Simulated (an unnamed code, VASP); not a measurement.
# Cross-check of MoSe2 between VASP and the unnamed code

Wanted: the spread between two codes on one cell, functional and k mesh. Of the first pair: The structure shown is the start of the unnamed-code relaxation below; VASP solves that cell, so the two are compared at the walk's first step.

Method: plane waves, with VASP 6.6.1 beside it; PBE, in the unnamed code.

## (1) The structure

The cell holds 3 atoms: 1 Mo and 2 Se. Its edges and angles: a = 3.288 Å, b = 3.288 Å, c = 30.250 Å, α = 90.0°, β = 90.0°, γ = 120.0°. As first built, before any earlier steps moved the atoms or strained the cell (in the runner's words): one layer cut from the layered crystal. Vacuum lies along c. The height across the vacuum is the one that the program set for its solve, not the one typed.

## (2) the unnamed code: relaxation, PBE

The unnamed code runs on its default PAW (the set named soft_2) files.

The two programs are compared at the cell with which this relaxation starts, whose forces are those of its first step.

Contents of input.yaml:

```yaml
crystal:
  lattice:
    - [3.2880000014, 0.0, 0.0]
    - [-1.6440000007, 2.8474915288, 0.0]
    - [0.0, 0.0, 19.225]
  atoms:
    - { symbol: Mo, position: [0.0, 0.0, 0.5] }
    - { symbol: Se, position: [0.3333333333, 0.6666666667, 0.41612484] }
    - { symbol: Se, position: [0.3333333333, 0.6666666667, 0.58387516] }
  periodic: [true, true, false]
kpoints:
  mp_grid: { grid: [8, 8, 1] }
scf:
  occupations: { method: fermi_dirac, width: 0.05 }
hamiltonian:
  xc: pbe
output:
  forces: true
  stress: true
relax:
  f_tol: 0.02
  max_steps: 50
  cell: {}
```

Command:

```
dft run input.yaml --threads 1 --pin off --max-ram 5120MiB --backend cpu --events-out ev --progress --plain --runs-dir out
```

Numbers of over 12 decimals in the logs are rounded to 6 here.

Output:

```text
Warning: crystal.periodic: the lattice vector that does not repeat stood 0.000° off the slab's normal, 19.225 Å along it as the deck builds it. The run solves the slab on a vector along the normal, 30.250 Å long, with every atom where it was (on the deck's vector they left 16.00 Å outside them, and the widest stretch free of ions among them is 1.61 Å). A fractional position that the run reports is one of the run's ce [...]
crystal.periodic: the lattice vector that does not repeat stood 0.000° off the slab's normal, 19.225 Å along it as the deck builds it. The run solves the slab on a vector along the normal, 30.250 Å long, with every atom where it was (on the deck's vector they left 16.00 Å outside them, and the widest stretch free of ions among them is 1.61 Å). A fractional position that the run reports is one of the run's cell, which [...]
Engine: dft, aarch64-unknown-linux-gnu
Pseudopotentials: kind: paw
Pseudopotential: Mo, paw, valence charge 14, recommended cutoff 420 eV (normal), Mo.paw
Pseudopotential: Se, paw, valence charge 16, recommended cutoff 420 eV (normal), Se.paw
Functional definition: PBE
  parameter kappa = 0.804
  parameter beta = 0.066725
  exchange = pbe_x(kappa = kappa, mu = beta*pi^2/3)
  correlation = pbe_c(beta = beta)
Crystal: 3 atoms, lattice volume = 283.217 Å³
Basis set: ecut = 420 eV, 5645 PW (Γ), exchange–correlation on 48×48×432 points (8 copies of the dense FFT grid, shifted against one another)
Bands: 28, of which v1, the nominal top of the filled ones, is band 23 counted from 1 (22 counted from 0)
Symmetry: 12 space group operations
Space group: P-6m2 (ITA 187), of the structure as read, at distance tolerance 6.6e-5 Å
k-points: 10 of 64 (time reversal used)
Non-local potential: Mo, projectors of the file, l = 0: 3, l = 1: 2, l = 2: 2, l = 3: 1
Non-local potential: Se, projectors of the file, l = 0: 2, l = 1: 2, l = 2: 3, l = 3: 1
PAW form: soft (Blöchl's): semilocal exchange-correlation on the pseudo side does not see the compensation charge
PAW one-centre angular grid: Mo, 590 points (default); XC on 64 Gauss nodes
PAW one-centre angular grid: Se, 590 points (default); XC on 64 Gauss nodes
Initial density: superposition of atomic densities (neutral atoms: chi_scale 0, normalization atom), corrected by the library's trained network
Initial wavefunctions: pseudopotential atomic-orbital guess
Functional: x = pbe(κ = 0.804, μ = 0.219515), c = pbe(β = 0.066725)
SCF iter   1: F=—  HF=-15896.131838 eV  |F-HF|=—  |Δ(HF+E_count)|=         —  Δρ=2.29e-3  dr2=3.90e-3  ethr=1.77e-3  ⟨swp⟩=14.0  Hψ=1964  notcnv=0
preconditioner: auto → Resta (q_TF=auto, 2.015 Å⁻¹)  ε∞=2.2  [insulator: Δε(μ)=1.721 eV  Ē_g=8.583 eV  σ=0.050 eV  W_gap=1.00  n_scr=18 (ndim 8)  ℏωp=9.4 eV  f_vac=0.769  D(μ)=0.00/eV (n_scr^D=0)  ε∞_Penn≈2.2  vacuum switching on, ρ_ref=5.3e-3 e/Å³]
[...]
SCF iter   2: F=—  HF=-15896.186778 eV  |F-HF|=—  |Δ(HF+E_count)|=   8.97e-3  Δρ=5.19e-3  dr2=2.28e-1  ethr=2.63e-4  ⟨swp⟩=3.6  Hψ=519  notcnv=0
SCF iter   3: F=—  HF=-15896.162170 eV  |F-HF|=—  |Δ(HF+E_count)|=   2.46e-2  Δρ=1.65e-3  dr2=5.87e-3  ethr=2.63e-4  ⟨swp⟩=3.1  Hψ=503  notcnv=0  defer=1
SCF iter   4: F=—  HF=-15896.161076 eV  |F-HF|=—  |Δ(HF+E_count)|=   1.09e-3  Δρ=4.37e-4  dr2=7.70e-4  ethr=1.28e-5  ⟨swp⟩=3.3  Hψ=548  notcnv=0  defer=2
SCF iter   5: F=—  HF=-15896.161031 eV  |F-HF|=—  |Δ(HF+E_count)|=   4.54e-5  Δρ=1.16e-4  dr2=7.94e-5  ethr=1.67e-6  ⟨swp⟩=3.2  Hψ=452  notcnv=0  defer=2
SCF iter   6: F=—  HF=-15896.161009 eV  |F-HF|=—  |Δ(HF+E_count)|=   2.25e-5  Δρ=3.00e-5  dr2=4.19e-6  ethr=1.73e-7  ⟨swp⟩=3.2  Hψ=459  notcnv=0  defer=2
SCF iter   7: F=-15896.161009 eV  HF=-15896.161009 eV  |F-HF|=1.41e-7  |Δ(HF+E_count)|=   7.18e-7  Δρ=3.94e-6  dr2=6.99e-8  ethr=6.52e-10  ⟨swp⟩=5.7  Hψ=1557  notcnv=0
SCF 2 converged in 7 iterations: F = -15896.161009 eV  dr2 = 6.99e-8
relax step   2: F+E_penalty+E_count = -15896.16100937 eV  Δ(F+E_penalty+E_count) = -2.050e-2 eV  max|allowed force component| = 9.358e-1 eV/Å  Δτ_max = 0.1283 Å  P = -0.835 N/m  Ω = 284.578 Å³  energy of the carried Pulay correction = -4.011e-5 eV  fix = [c, alpha, beta]  reactions: c -0.000 N/m  (7 SCF iters, dr2 threshold 3.00e-7 eV, accepted)
[...]
relax step   3: F+E_penalty+E_count = -15896.22559552 eV  Δ(F+E_penalty+E_count) = -6.459e-2 eV  max|allowed force component| = 8.774e-2 eV/Å  Δτ_max = 0.0681 Å  P = -0.371 N/m  Ω = 289.629 Å³  energy of the carried Pulay correction = -1.873e-4 eV  fix = [c, alpha, beta]  reactions: c -0.000 N/m  (7 SCF iters, dr2 threshold 3.00e-7 eV, accepted)
[...]
relax step   4: F+E_penalty+E_count = -15896.22628561 eV  Δ(F+E_penalty+E_count) = -6.901e-4 eV  max|allowed force component| = 6.336e-3 eV/Å  Δτ_max = 0.0043 Å  P = -0.005 N/m  Ω = 288.823 Å³  energy of the carried Pulay correction = -1.639e-4 eV  fix = [c, alpha, beta]  reactions: c -0.000 N/m  (5 SCF iters, dr2 threshold 3.00e-7 eV, accepted)
[...]
relax step   5: F+E_penalty+E_count = -15896.22644014 eV  Δ(F+E_penalty+E_count) = -1.545e-4 eV  max|allowed force component| = 6.229e-3 eV/Å  Δτ_max = 0.0000 Å  P = -0.006 N/m  Ω = 288.823 Å³  fix = [c, alpha, beta]  reactions: c -0.000 N/m  stress off target by 6.49e-3 N/m on what of the cell is left free  SCF on the basis re-selected at this cell (its energy is not comparable with the rows above)  (7 SCF iters)
basis re-selected at this cell: Δ(F+E_penalty+E_count) = -1.545e-4 eV, ΔP = -0.002 N/m vs the last step (what re-selecting the basis moved, of the pressure what is left beyond the Pulay correction that the steps carried, after the strain that the cell walked since its last selection, with what the two solves' SCF thresholds leave and, on support functions, any second-order correction that the steps lacked; it is no m [...]
SCF converged after 7 iterations
Free energy (F): -15896.226440 eV
Harris-Foulkes:  -15896.226440 eV  (|F-HF|=1.48e-8)
Internal energy: -15896.226440 eV  (E = F + TS)
E sigma→0 (E₀):  -15896.226440 eV
Entropy (-TS):   -0.000000 eV (-0.000 meV/atom)
Fermi energy:    -4.587863 eV
--- Per-component energies (eV) ---
  E_band       = -1611.389096
  E_kinetic    = 678.053338
  E_local      = -123182.448178  (includes V_loc(G=0)·N_el)
  E_nonlocal   = -1047.948877
  E_hartree    = 61036.631003
  E_xc         = -392.173446
  E_vxc        = -425.731363  (∫ρ·V_xc dr)
  E_paw        = -7024.175590  (= ΣΔE_a)
  E_vpaw       = 293.426131  (= ΣTr[D̂ρ^β])
  E_aug_tail   = -0.001127  (compensation charges beyond the density's cutoff)
  E_ewald      = 54035.836438
  E_smearing   = -0.000000  (= −TS)
  E_closure    = 0.000000  (closes the sum)
  Σ components = -15896.226440   (vs F -15896.226440, Δ=0.00e0)
--- Forces (eV/Å), atoms counted from 1 ---
  atom   1  Mo     0.00000000    -0.00000000     0.00000000
  atom   2  Se    -0.00000000     0.00000000    -0.00622934
  atom   3  Se    -0.00000000     0.00000000     0.00622934
  max |Σ_I F_I| component: 3.24e-17 eV/Å
--- 2D stress c σ (N/m, compression-positive) ---
       -0.006489       0.000000       0.000000
        0.000000      -0.006489       0.000000
        0.000000       0.000000       0.000000
  P = ½ c Tr σ = -0.0065 N/m
--- Relaxed structure (4 steps of the walk, 4 accepted, 1 SCFs on fresh bases) ---
  F+E_penalty+E_count = -15896.22644014 eV   max|allowed force component| = 6.229e-3 eV/Å   (the final SCF, on the basis selected at the relaxed cell)
  cell:  # Å, volume = 288.8225 Å³
    - [3.320378, 0.0, 0.0]
    - [-1.660189, 2.875532, 0.0]
    - [0.0, 0.0, 30.250000]
  atoms:
    - { symbol: Mo, position: [0, -2.8783559898885975e-17, 0.317769] }
    - { symbol: Se, position: [0.333333, 0.666667, 0.262617] }
    - { symbol: Se, position: [0.333333, 0.666667, 0.372920] }
```

Wall time 25 s (1 thread of Arm Neoverse V2, shared host); peak memory 0.45 GiB.

## (3) VASP: single point, PBE, start cell, pair 1

The same cell, functional, mesh and smearing now go to VASP, with its own data sets.

Lines of VASP's logs that name or quote its potential files are left out.

Contents of INCAR:

```
SYSTEM = MoSe2
PREC = Accurate
ENCUT = 400
EDIFF = 1E-06
NELM = 120
ISMEAR = -1
SIGMA = 0.05
LREAL = .FALSE.
ALGO = Normal
GGA = PE
NBANDS = 19
LASPH = .TRUE.
LORBIT = 11
LWAVE = .FALSE.
LCHARG = .FALSE.
ISIF = 2
LDIPOL = .TRUE.
IDIPOL = 3
DIPOL = 0.5 0.5 0.318
LVHAR = .TRUE.
GGA_COMPAT = .FALSE.
EFERMI = MIDGAP
NELMDL = -8
```

Contents of POSCAR:

```
MoSe2
1.0
    3.2880000000      0.0000000000      0.0000000000
   -1.6440000000      2.8474920000      0.0000000000
    0.0000000000      0.0000000000     30.2500000000
Mo Se
1 2
Direct
    0.0000000000      0.0000000000      0.3177685950
    0.3333333333      0.6666666667      0.2644628099
    0.3333333333      0.6666666667      0.3710743802
```

Contents of KPOINTS:

```
Automatic mesh
0
Gamma
8 8 1
0 0 0
```

Potentials, in the order of the species: Mo_sv and Se (PBE family, release 64).

Command:

```
mpirun -np 1 vasp_std
```

Output:

```text
[banner, memory and clock lines left out]
running    1 mpi-ranks, on    1 nodes
 distrk:  each k-point on    1 cores,    1 groups
 distr:  one band on    1 cores,    1 groups

 POSCAR found type information on POSCAR MoSe
 POSCAR found :  2 types and       3 ions
 LDA part: xc-table for (Slater+PW92), standard interpolation
 POSCAR, INCAR and KPOINTS ok, starting setup
 FFT: planning ... GRIDC
 FFT: planning ... GRID_SOFT
 FFT: planning ... GRID
 WAVECAR not read
 entering main loop
       N       E                     dE             d eps       ncg     rms          rms(c)
DAV:   1     0.130433088088E+03    0.13043E+03   -0.11461E+04   532   0.823E+02
DAV:   2    -0.100877214795E+02   -0.14052E+03   -0.13749E+03   526   0.191E+02
DAV:   3    -0.207400195632E+02   -0.10652E+02   -0.10604E+02   530   0.500E+01
DAV:   4    -0.208470259532E+02   -0.10701E+00   -0.10666E+00   494   0.543E+00
DAV:   5    -0.208484960825E+02   -0.14701E-02   -0.14699E-02   481   0.612E-01
DAV:   6    -0.208485327867E+02   -0.36704E-04   -0.36704E-04   500   0.899E-02
DAV:   7    -0.208485339680E+02   -0.11813E-05   -0.11810E-05   484   0.142E-02
DAV:   8    -0.208485340155E+02   -0.47525E-07   -0.47120E-07   436   0.258E-03    0.192E+01
DAV:   9    -0.202154290944E+02    0.63310E+00   -0.72138E+00   394   0.162E+01    0.552E+00
DAV:  10    -0.200942770432E+02    0.12115E+00   -0.44332E+00   398   0.115E+01    0.522E+00
DAV:  11    -0.198979295613E+02    0.19635E+00   -0.94019E-01   407   0.576E+00    0.945E-01
DAV:  12    -0.198966792116E+02    0.12503E-02   -0.38462E-02   465   0.115E+00    0.654E-01
DAV:  13    -0.198946820708E+02    0.19971E-02   -0.79324E-03   449   0.587E-01    0.116E-01
DAV:  14    -0.198942808481E+02    0.40122E-03   -0.40977E-04   502   0.120E-01    0.596E-02
[...]
DAV:  19    -0.198945550602E+02   -0.86567E-04   -0.39748E-06   417   0.655E-03    0.253E-03
DAV:  20    -0.198946013946E+02   -0.46334E-04   -0.18900E-06   405   0.580E-03    0.279E-03
DAV:  21    -0.198946141346E+02   -0.12740E-04   -0.70741E-07   398   0.281E-03    0.165E-03
DAV:  22    -0.198946251617E+02   -0.11027E-04   -0.41331E-07   362   0.231E-03    0.681E-04
DAV:  23    -0.198946306405E+02   -0.54788E-05   -0.16075E-07   328   0.965E-04    0.458E-04
DAV:  24    -0.198946329248E+02   -0.22843E-05   -0.40032E-08   315   0.660E-04    0.160E-04
DAV:  25    -0.198946340789E+02   -0.11541E-05   -0.14452E-08   271   0.338E-04    0.108E-04
DAV:  26    -0.198946344196E+02   -0.34069E-06   -0.35305E-09   247   0.198E-04
   1 F= -.19894634E+02 E0= -.19894634E+02  d E =-.114769E-07
```

(Continued in part 2 of 2.)

[Lines on the potential files, build, host, timing and source positions are cut from VASP's logs without a mark.]

[Logs are printed without paths, hosts, clocks, repeated set-up lines and the standing remarks that a program may print on its own settings, such as how far it seeks lower states.]

[Hosts, paths, dates, database ids (printed as entryN), source tags and the programs' standing remarks are cut or masked in the printed files.]

[VASP runs that did not converge can be left out without a line of their own.]
